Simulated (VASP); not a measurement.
# YBRh3 (Pm-3m) in VASP: notebook

YBRh3 is run at these levels: r2SCAN; tasks: single point.

All numbers are computed with VASP 6.6.1; they aren't measurements. Logs are shortened: lines on timing, memory, paths and dates and some standing lists are left out, and cuts for length are marked.

**1. The cell of the first run**

The structure is cubic, space group Pm-3m (No. 221). Conventional cell: a = 4.164 Å, b = 4.164 Å, c = 4.164 Å, α = 90.00°, β = 90.00°, γ = 90.00°. Y (site symmetry m-3m) has 12 Rh at 2.94 Å and 8 B at 3.61 Å within 3.9 Å. B (site symmetry m-3m) has 6 Rh at 2.08 Å within 2.8 Å. Rh (site symmetry 4/mmm) has 2 B at 2.08 Å within 2.8 Å.

**2. Single point, r2SCAN**

POSCAR reads:

```
YBRh3
1.0
    4.1641000000      0.0000000000      0.0000000000
    0.0000000000      4.1641000000      0.0000000000
    0.0000000000      0.0000000000      4.1641000000
Y B Rh
1 1 3
Direct
    0.0000000000      0.0000000000      0.0000000000
    0.5000000000      0.5000000000      0.5000000000
    0.0000000000      0.5000000000      0.5000000000
    0.5000000000      0.0000000000      0.5000000000
    0.5000000000      0.5000000000      0.0000000000
```

INCAR.step1 reads:

```
SYSTEM = YBRh3
PREC = Accurate ; ENCUT = 520
ISMEAR = 1 ; SIGMA = 0.3
LREAL = .False. ; LASPH = .True.
NELM = 100 ; NBANDS = 38
GGA = PE ; ALGO = Normal
EDIFF = 1E-4 ; LWAVE = .True.
LCHARG = .False.
```

INCAR.step2 reads:

```
SYSTEM = YBRh3
PREC = Accurate ; ENCUT = 520
EDIFF = 1E-6 ; ISMEAR = 1
SIGMA = 0.3 ; LREAL = .False.
LASPH = .True. ; NELM = 100
ALGO = Normal ; ISIF = 2
LWAVE = .False. ; LCHARG = .False.
METAGGA = R2SCAN ; LMIXTAU = .True.
NBANDS = 38 ; ISTART = 1
```

KPOINTS reads:

```
Automatic mesh
0
Gamma
  6 6 6
  0 0 0
```

Potentials or basis: VASP PAW PBE potentials, release 64 (Y_sv, B, Rh_pv).

The run is started by

```
$ cat potpaw_PBE.64/Y_sv/POTCAR potpaw_PBE.64/B/POTCAR potpaw_PBE.64/Rh_pv/POTCAR > POTCAR
$ cp INCAR.step1 INCAR
$ mpirun -np 1 vasp_std > vasp.out
$ cp INCAR.step2 INCAR
$ mpirun -np 1 vasp_std > vasp.out
```

OUTCAR:

```text
SYSTEM = YBRh3
   PREC = Accurate
   ENCUT = 520
   EDIFF = 1E-6
   ISMEAR = 1
   LREAL = .False.
   LASPH = .True.
   NELM = 100
   ISIF = 2
   METAGGA = R2SCAN
   ISTART = 1

 ion  position               nearest neighbor table
   1  0.000  0.000  0.000-   3 2.94   4 2.94   5 2.94   3 2.94   4 2.94   3 2.94   5 2.94   3 2.94
                             4 2.94   5 2.94   4 2.94   5 2.94
   2  0.500  0.500  0.500-   3 2.08   4 2.08   5 2.08   5 2.08   4 2.08   3 2.08
   3  0.000  0.500  0.500-   2 2.08   2 2.08   4 2.94   5 2.94   1 2.94   5 2.94   1 2.94   4 2.94
                             1 2.94   1 2.94   4 2.94   5 2.94   5 2.94   4 2.94
   4  0.500  0.000  0.500-   2 2.08   2 2.08   3 2.94   5 2.94   1 2.94   5 2.94   1 2.94   3 2.94
                             5 2.94   5 2.94   1 2.94   3 2.94   1 2.94   3 2.94
   5  0.500  0.500  0.000-   2 2.08   2 2.08   3 2.94   4 2.94   1 2.94   3 2.94   4 2.94   1 2.94
                             4 2.94   4 2.94   1 2.94   3 2.94   3 2.94   1 2.94

  LATTYP: Found a simple cubic cell.
 ALAT       =     4.1641000000

  Lattice vectors:

 A1 = (   4.1641000000,   0.0000000000,   0.0000000000)
 A2 = (   0.0000000000,   4.1641000000,   0.0000000000)
 A3 = (   0.0000000000,   0.0000000000,   4.1641000000)

Analysis of symmetry for initial positions (statically):
=====================================================================
 Subroutine PRICEL returns:
 Original cell was already a primitive cell.

 Routine SETGRP: Setting up the symmetry group for a
 simple cubic supercell.

 Subroutine GETGRP returns: Found 48 space group operations
 (whereof 48 operations were pure point group operations)
 out of a pool of 48 trial point group operations.

The static configuration has the point symmetry O_h .

Analysis of symmetry for dynamics (positions and initial velocities):
=====================================================================
 Subroutine PRICEL returns:
 Original cell was already a primitive cell.

 Routine SETGRP: Setting up the symmetry group for a
 simple cubic supercell.

 Subroutine GETGRP returns: Found 48 space group operations
 (whereof 48 operations were pure point group operations)
 out of a pool of 48 trial point group operations.

The dynamic configuration has the point symmetry O_h .

 Subroutine INISYM returns: Found 48 space group operations
 (whereof 48 operations are pure point group operations),
 and found     1 'primitive' translations

----------------------------------------------------------------------------------------

                                     Primitive cell

  volume of cell :      72.2044

  direct lattice vectors                    reciprocal lattice vectors
     4.164100000  0.000000000  0.000000000     0.240147931  0.000000000  0.000000000
     0.000000000  4.164100000  0.000000000     0.000000000  0.240147931  0.000000000
     0.000000000  0.000000000  4.164100000     0.000000000  0.000000000  0.240147931

  length of vectors
     4.164100000  4.164100000  4.164100000     0.240147931  0.240147931  0.240147931

  position of ions in fractional coordinates (direct lattice)
     0.000000000  0.000000000  0.000000000
     0.500000000  0.500000000  0.500000000
     0.000000000  0.500000000  0.500000000
     0.500000000  0.000000000  0.500000000
     0.500000000  0.500000000  0.000000000

  ion indices of the primitive-cell ions
   primitive index   ion index
                 1           1
                 2           2
                 3           3
                 4           4
                 5           5

----------------------------------------------------------------------------------------

 KPOINTS: Automatic mesh

Automatic generation of k-mesh.
 Grid dimensions read from file:
 generate k-points for:    6    6    6

 Generating k-lattice:

  Cartesian coordinates                     Fractional coordinates (reciprocal lattice)
     0.040024655  0.000000000  0.000000000     0.166666667  0.000000000  0.000000000
     0.000000000  0.040024655  0.000000000     0.000000000  0.166666667  0.000000000
     0.000000000  0.000000000  0.040024655     0.000000000  0.000000000  0.166666667

  Length of vectors
     0.040024655  0.040024655  0.040024655

  Shift w.r.t. Gamma in fractional coordinates (k-lattice)
     0.000000000  0.000000000  0.000000000

 Subroutine IBZKPT returns following result:
 ===========================================

 Found     20 irreducible k-points:

 Following reciprocal coordinates:
            Coordinates               Weight
  0.000000  0.000000  0.000000      1.000000
  0.166667  0.000000  0.000000      6.000000
  0.333333  0.000000  0.000000      6.000000
  0.500000  0.000000  0.000000      3.000000
  0.166667  0.166667  0.000000     12.000000
  0.333333  0.166667  0.000000     24.000000
[... 12 lines left out ...]
  0.500000  0.500000  0.333333      6.000000
  0.500000  0.500000  0.500000      1.000000
   k-points           NKPTS =     20   k-points in BZ     NKDIM =     20   number of bands    NBANDS=     38
   number of dos      NEDOS =    301   number of ions     NIONS =      5
   total plane-waves  NPLWV =  32768
   dimension x,y,z NGX =    32 NGY =   32 NGZ =   32
   dimension x,y,z NGXF=    64 NGYF=   64 NGZF=   64
   ions per type =               1   1   3
   NGX,Y,Z   is equivalent  to a cutoff of  12.78, 12.78, 12.78 a.u.
   NGXF,Y,Z  is equivalent  to a cutoff of  25.55, 25.55, 25.55 a.u.
 SYSTEM =  YBRh3
   PREC   = accura    normal or accurate (medium, high low for compatibility)
   ISTART =      1    job   : 0-new  1-cont  2-samecut
   ICHARG =      0    charge: 1-file 2-atom 10-const
   ISPIN  =      1    spin polarized calculation?
   LNONCOLLINEAR =      F non collinear calculations
   LSORBIT =      F    spin-orbit coupling
   LASPH  =      T    aspherical Exc in radial PAW
   ENCUT  =  520.0 eV  38.22 Ry    6.18 a.u.   7.74  7.74  7.74*2*pi/ulx,y,z
   NELM   =    100;   NELMIN=  2; NELMDL=  0     # of ELM steps
   EDIFF  = 0.1E-05   stopping-criterion for ELM
   LREAL  =      F    real-space projection
   EDIFFG = 0.1E-04   stopping-criterion for IOM
   NSW    =      0    number of steps for IOM
   IBRION =     -1    ionic relax: 0-MD 1-quasi-New 2-CG
   NFREE  =      0    steps in history (QN), initial steepest desc. (CG)
   ISIF   =      2    stress and relaxation
   ISYM   =      2    0-nonsym 1-usesym 2-fastsym
   POTIM  = 0.5000    time-step for ionic-motion
   TEBEG  =    0.0;   TEEND  =   0.0 temperature during run
   PSTRESS=    0.0 pullay stress
   NELECT =      59.0000    total number of electrons
   NUPDOWN=      -1.0000    fix difference up-down
   EMIN   =  10.00;   EMAX   =-10.00  energy-range for DOS
   EFERMI =   0.00;   METHOD = LEGACY
   ISMEAR =     1;   SIGMA  =   0.30  broadening in eV -4-tet -1-fermi 0-gaus
   EFERMI_NEDOS =   21; number of points for ismear=-14 and -15
   IALGO  =     38    algorithm
   IMIX   =      4    mixing-type and parameters
     AMIX     =   0.40;   BMIX     =  1.00
     AMIX_MAG =   1.60;   BMIX_MAG =  1.00
  volume/ion in A,a.u.               =      14.44        97.45
  Fermi-wavevector in a.u.,A,eV,Ry     =   1.530515  2.892255 31.871337  2.342477
  Thomas-Fermi vector in A             =   2.637988
   LORBIT       =      0    0 simple, 1 ext, 2 COOP (PROOUT), +10 PAW based schemes
   METAGGA = R2SCAN    functional components
   LHFCALC =     F    Hartree Fock is set to
   AEXX    =    0.0000 exact exchange contribution
   IVDW    =     0    specifies the selected vdW correction
   LEPSILON=     F    determine dielectric tensor
   LRPA    =     F    only Hartree local field effects (RPA)
 non-spin polarized calculation
 Methfessel and Paxton  Order N= 1 SIGMA  =   0.30
  energy-cutoff  :      520.00
  volume of cell :       72.20
 maximum number of plane-waves:      1980
 NGX is ok and might be reduce to    32
   NGX = 15   NGY = 15   NGZ = 15

 number of electron      59.0000009 magnetization

 Free energy of the ion-electron system (eV)
  ---------------------------------------------------
  ext. energy  EPLUGINS =         0.00000000
  ---------------------------------------------------
  free energy    TOTEN  =      -104.20715965 eV

  energy without entropy =     -104.17282898  energy(sigma->0) =     -104.19571609

 E-fermi :   8.4420     XC(G=0): -13.7080

 val. band max:        8.4119379894   @ k =   0.5000   0.3333   0.3333
 cond. band min:       8.4957630480   @ k =   0.5000   0.3333   0.3333
 fundamental gap:      0.0838250586
 Fermi energy:         8.4419654230

 k-point     1 :       0.0000    0.0000    0.0000
  band No.  band energies     occupation
      1     -39.4236      2.00000
      2     -39.4236      2.00000
      3     -39.4236      2.00000
      4     -38.9202      2.00000
      5     -38.9202      2.00000
      6     -38.9202      2.00000
[... 30 lines left out ...]
     37      14.7923      0.00000
     38      16.6558      0.00000

 k-point     2 :       0.1667    0.0000    0.0000
  band No.  band energies     occupation
      1     -39.4203      2.00000
      2     -39.4203      2.00000
      3     -39.4171      2.00000
      4     -38.9288      2.00000
      5     -38.9218      2.00000
      6     -38.9218      2.00000
[... 30 lines left out ...]
     37      14.7210      0.00000
     38      16.2135      0.00000

 k-point     3 :       0.3333    0.0000    0.0000
  band No.  band energies     occupation
      1     -39.4135      2.00000
      2     -39.4135      2.00000
      3     -39.4035      2.00000
      4     -38.9469      2.00000
      5     -38.9272      2.00000
      6     -38.9272      2.00000
[... 30 lines left out ...]
     37      14.5943      0.00000
     38      16.0916      0.00000

 k-point     4 :       0.5000    0.0000    0.0000
  band No.  band energies     occupation
      1     -39.4101      2.00000
      2     -39.4101      2.00000
      3     -39.3962      2.00000
      4     -38.9563      2.00000
      5     -38.9304      2.00000
      6     -38.9304      2.00000
[... 30 lines left out ...]
     37      14.5376      0.00000
     38      16.1125      0.00000
[... 539 lines left out ...]
      4     -39.0185      2.00000
      5     -39.0119      2.00000
      6     -39.0019      2.00000
[... 30 lines left out ...]
     37      15.1959      0.00000
     38      15.6615      0.00000

 k-point    19 :       0.5000    0.5000    0.3333
  band No.  band energies     occupation
      1     -39.5874      2.00000
      2     -39.3082      2.00000
      3     -39.2891      2.00000
      4     -39.0282      2.00000
      5     -39.0140      2.00000
      6     -39.0140      2.00000
[... 30 lines left out ...]
     37      14.8634      0.00000
     38      16.1990      0.00000

 k-point    20 :       0.5000    0.5000    0.5000
  band No.  band energies     occupation
      1     -39.6056      2.00000
      2     -39.2890      2.00000
      3     -39.2890      2.00000
      4     -39.0269      2.00000
      5     -39.0269      2.00000
      6     -39.0269      2.00000
[... 30 lines left out ...]
     37      14.4112     -0.00000
     38      16.5893      0.00000

------------------------ aborting loop because EDIFF is reached ----------------------------------------

  FORCE on cell =-STRESS in cart. coord.  units (eV):
  Direction    XX          YY          ZZ          XY          YZ          ZX
  --------------------------------------------------------------------------------------
  -------------------------------------------------------------------------------------
  Total        0.9689973      0.9689973      0.9689973     -0.0000000      0.0000000      0.0000000
  in kB       21.5015461     21.5015461     21.5015461     -0.0000000      0.0000000      0.0000000
  external PRESSURE =      21.5015461 kB  Pullay stress =       0.0000000 kB

 VOLUME and BASIS-vectors are now :
 -----------------------------------------------------------------------------
  energy-cutoff  :      520.00
  volume of cell :       72.20
      direct lattice vectors                 reciprocal lattice vectors
     4.164100000  0.000000000  0.000000000     0.240147931  0.000000000  0.000000000
     0.000000000  4.164100000  0.000000000     0.000000000  0.240147931  0.000000000
     0.000000000  0.000000000  4.164100000     0.000000000  0.000000000  0.240147931

 POSITION                                       TOTAL-FORCE (eV/Angst)
 -----------------------------------------------------------------------------------
      0.00000      0.00000      0.00000         0.000000      0.000000      0.000000
      2.08205      2.08205      2.08205         0.000000      0.000000      0.000000
      0.00000      2.08205      2.08205         0.000000      0.000000      0.000000
      2.08205      0.00000      2.08205         0.000000      0.000000      0.000000
      2.08205      2.08205      0.00000         0.000000      0.000000      0.000000
 -----------------------------------------------------------------------------------
    total drift:                                0.000000     -0.000000     -0.000000

  FREE ENERGIE OF THE ION-ELECTRON SYSTEM (eV)
  ---------------------------------------------------
  free  energy   TOTEN  =      -104.2071596478 eV

  energy  without entropy=     -104.1728289771  energy(sigma->0) =     -104.19571609
```

Wall time 2.2 min (1 thread of Intel Xeon Platinum 8259CL at 2.50GHz (Skylake/Cascade Lake), shared host); peak memory 0.23 GiB.

What came out:

| Item | Value |
| --- | --- |
| Free energy | -104.2072 eV |
| Pressure | 2.2 GPa |
| Band gap on the k mesh | zero (an odd number of electrons rules out a gap without spin polarisation) |

Caveat: the PAW data sets were made with another functional, which shifts forces and pressure a little.

[end of part 1 of 2]

The gap in the log of VASP goes by the Fermi energy; the results here count the filled bands.